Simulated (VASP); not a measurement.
# SbPd3 (Fm-3m) in VASP: single point with PBEsol

Aim: the single point of SbPd3 with PBEsol.

All numbers are computed with VASP 6.6.1; they aren't measurements. Logs are shortened: lines on timing, memory, paths and dates and some standing lists are left out, and cuts for length are marked.

**1. The cell of the first run**

It takes space group Fm-3m (No. 225, cubic). The conventional cell has a = 6.335 Å, b = 6.335 Å, c = 6.335 Å, α = 90.00°, β = 90.00°, γ = 90.00°. Within 3.6 Å of Sb (site symmetry m-3m) lie 14 Pd at 2.74 to 3.17 Å. Pd (site symmetry -43m) has 4 Sb at 2.74 Å and 10 Pd at 2.74 to 3.17 Å within 3.6 Å. Within 3.6 Å of Pd (site symmetry m-3m) lie 8 Pd at 2.74 Å and 6 Sb at 3.17 Å.

**2. Single point, PBEsol**

Input file INCAR:

```
SYSTEM = SbPd3
ALGO = Normal
EDIFF = 1E-6
ENCUT = 500
GGA = PS
GGA_COMPAT = .FALSE.
ISIF = 2
ISMEAR = 0
LASPH = .TRUE.
LCHARG = .FALSE.
LREAL = .FALSE.
LWAVE = .FALSE.
NBANDS = 26
NELM = 120
PREC = Accurate
SIGMA = 0.1
```

Input file KPOINTS:

```
k-points
0
G
  6 6 6
  0 0 0
```

Input file POSCAR:

```
SbPd3
1.0
    0.0000000000      3.1675109256      3.1675109256
    3.1675109256      0.0000000000      3.1675109256
    3.1675109256      3.1675109256      0.0000000000
Sb Pd
1 3
Direct
    0.5000000000      0.5000000000      0.5000000000
    0.7500000000      0.7500000000      0.7500000000
    0.2500000000      0.2500000000      0.2500000000
    0.0000000000      0.0000000000      0.0000000000
```

Potentials or basis: VASP PAW PBE potentials, release 64 (Sb, Pd).

Started as:

```bash
$ cat potpaw_PBE.64/Sb/POTCAR potpaw_PBE.64/Pd/POTCAR > POTCAR
$ mpirun -np 1 vasp_std > vasp.out
```

OUTCAR:

```text
SYSTEM = SbPd3
   EDIFF = 1E-6
   ENCUT = 500
   GGA = PS
   ISIF = 2
   ISMEAR = 0
   LASPH = .TRUE.
   LREAL = .FALSE.
   NELM = 120
   PREC = Accurate

 ion  position               nearest neighbor table
   1  0.500  0.500  0.500-   3 2.74   3 2.74   3 2.74   2 2.74   2 2.74   2 2.74   3 2.74   2 2.74
                             4 3.17   4 3.17   4 3.17   4 3.17   4 3.17   4 3.17
   2  0.750  0.750  0.750-   1 2.74   1 2.74   1 2.74   4 2.74   4 2.74   4 2.74   4 2.74   1 2.74
                             3 3.17   3 3.17   3 3.17   3 3.17   3 3.17   3 3.17
   3  0.250  0.250  0.250-   4 2.74   4 2.74   4 2.74   1 2.74   1 2.74   1 2.74   4 2.74   1 2.74
                             2 3.17   2 3.17   2 3.17   2 3.17   2 3.17   2 3.17
   4  0.000  0.000  0.000-   2 2.74   2 2.74   2 2.74   3 2.74   3 2.74   3 2.74   3 2.74   2 2.74
                             1 3.17   1 3.17   1 3.17   1 3.17   1 3.17   1 3.17

  LATTYP: Found a face centered cubic cell.
 ALAT       =     6.3350218512

  Lattice vectors:

 A1 = (   0.0000000000,   3.1675109256,   3.1675109256)
 A2 = (   3.1675109256,   0.0000000000,   3.1675109256)
 A3 = (   3.1675109256,   3.1675109256,   0.0000000000)

Analysis of symmetry for initial positions (statically):
=====================================================================
 Subroutine PRICEL returns:
 Original cell was already a primitive cell.

 Routine SETGRP: Setting up the symmetry group for a
 face centered cubic supercell.

 Subroutine GETGRP returns: Found 48 space group operations
 (whereof 48 operations were pure point group operations)
 out of a pool of 48 trial point group operations.

The static configuration has the point symmetry O_h .

Analysis of symmetry for dynamics (positions and initial velocities):
=====================================================================
 Subroutine PRICEL returns:
 Original cell was already a primitive cell.

 Routine SETGRP: Setting up the symmetry group for a
 face centered cubic supercell.

 Subroutine GETGRP returns: Found 48 space group operations
 (whereof 48 operations were pure point group operations)
 out of a pool of 48 trial point group operations.

The dynamic configuration has the point symmetry O_h .

 Subroutine INISYM returns: Found 48 space group operations
 (whereof 48 operations are pure point group operations),
 and found     1 'primitive' translations

[... 89 lines left out ...]
   EDIFF  = 0.1E-05   stopping-criterion for ELM
   LREAL  =      F    real-space projection
   EDIFFG = 0.1E-04   stopping-criterion for IOM
   NSW    =      0    number of steps for IOM
   IBRION =     -1    ionic relax: 0-MD 1-quasi-New 2-CG
   NFREE  =      0    steps in history (QN), initial steepest desc. (CG)
   ISIF   =      2    stress and relaxation
   ISYM   =      2    0-nonsym 1-usesym 2-fastsym
   POTIM  = 0.5000    time-step for ionic-motion
   TEBEG  =    0.0;   TEEND  =   0.0 temperature during run
   PSTRESS=    0.0 pullay stress
   NELECT =      35.0000    total number of electrons
   NUPDOWN=      -1.0000    fix difference up-down
   EMIN   =  10.00;   EMAX   =-10.00  energy-range for DOS
   EFERMI =   0.00;   METHOD = LEGACY
   ISMEAR =     0;   SIGMA  =   0.10  broadening in eV -4-tet -1-fermi 0-gaus
   EFERMI_NEDOS =   21; number of points for ismear=-14 and -15
   IALGO  =     38    algorithm
   IMIX   =      4    mixing-type and parameters
     AMIX     =   0.40;   BMIX     =  1.00
     AMIX_MAG =   1.60;   BMIX_MAG =  1.00
  volume/ion in A,a.u.               =      15.89       107.23
  Fermi-wavevector in a.u.,A,eV,Ry     =   1.341846  2.535722 24.497985  1.800551
  Thomas-Fermi vector in A             =   2.470047
   LORBIT       =      0    0 simple, 1 ext, 2 COOP (PROOUT), +10 PAW based schemes
   GGA     = PS    functional components
   LHFCALC =     F    Hartree Fock is set to
   AEXX    =    0.0000 exact exchange contribution
   IVDW    =     0    specifies the selected vdW correction
   LEPSILON=     F    determine dielectric tensor
   LRPA    =     F    only Hartree local field effects (RPA)
 non-spin polarized calculation
 Gauss-broadening in eV      SIGMA  =   0.10
  energy-cutoff  :      500.00
  volume of cell :       63.56
 maximum number of plane-waves:      1639
 NGX is ok and might be reduce to    36
   NGX = 17   NGY = 17   NGZ = 17

 number of electron      35.0000005 magnetization

 Free energy of the ion-electron system (eV)
  ---------------------------------------------------
  ext. energy  EPLUGINS =         0.00000000
  ---------------------------------------------------
  free energy    TOTEN  =       -23.97826872 eV

  energy without entropy =      -23.96333086  energy(sigma->0) =      -23.97079979

 E-fermi :  11.0347     XC(G=0): -12.8904

 val. band max:       11.0332183980   @ k =   0.5000   0.3333   0.1667
 cond. band min:      11.0502492612   @ k =   0.5000   0.3333   0.1667
 fundamental gap:      0.0170308631
 Fermi energy:        11.0347156816

 k-point     1 :       0.0000    0.0000    0.0000
  band No.  band energies     occupation
      1      -0.8223      2.00000
      2       5.6151      2.00000
      3       5.6151      2.00000
      4       5.6151      2.00000
      5       6.0955      2.00000
      6       6.0955      2.00000
[... 453 lines left out ...]
     25      21.5524      0.00000
     26      22.0555      0.00000

------------------------ aborting loop because EDIFF is reached ----------------------------------------

  FORCE on cell =-STRESS in cart. coord.  units (eV):
  Direction    XX          YY          ZZ          XY          YZ          ZX
  --------------------------------------------------------------------------------------
  -------------------------------------------------------------------------------------
  Total       -0.0370916     -0.0370916     -0.0370916     -0.0000000      0.0000000     -0.0000000
  in kB       -0.9349783     -0.9349783     -0.9349783     -0.0000000      0.0000000     -0.0000000
  external PRESSURE =      -0.9349783 kB  Pullay stress =       0.0000000 kB

 VOLUME and BASIS-vectors are now :
 -----------------------------------------------------------------------------
  energy-cutoff  :      500.00
  volume of cell :       63.56
      direct lattice vectors                 reciprocal lattice vectors
     0.000000000  3.167510926  3.167510926    -0.157852652  0.157852652  0.157852652
     3.167510926  0.000000000  3.167510926     0.157852652 -0.157852652  0.157852652
     3.167510926  3.167510926  0.000000000     0.157852652  0.157852652 -0.157852652

 POSITION                                       TOTAL-FORCE (eV/Angst)
 -----------------------------------------------------------------------------------
      3.16751      3.16751      3.16751         0.000000      0.000000      0.000000
      4.75127      4.75127      4.75127         0.000000      0.000000      0.000000
      1.58376      1.58376      1.58376        -0.000000     -0.000000     -0.000000
      0.00000      0.00000      0.00000         0.000000      0.000000      0.000000
 -----------------------------------------------------------------------------------
    total drift:                                0.000000      0.000000      0.000000

  FREE ENERGIE OF THE ION-ELECTRON SYSTEM (eV)
  ---------------------------------------------------
  free  energy   TOTEN  =       -23.9782687211 eV

  energy  without entropy=      -23.9633308572  energy(sigma->0) =      -23.97079979
```

Run time: 24 s. Hardware: 1 thread of Intel Xeon 8481C, shared host; peak memory 0.21 GiB.

Results:

| Property | Result |
| --- | --- |
| Free energy | -23.9783 eV |
| Pressure | -0.1 GPa |
| Band gap on the k mesh | zero (an odd number of electrons rules out a gap without spin polarisation) |

Caveat: the PAW data sets were made with another functional, which shifts forces and pressure a little; spin-orbit coupling is left out, which moves the levels of the heavy elements.
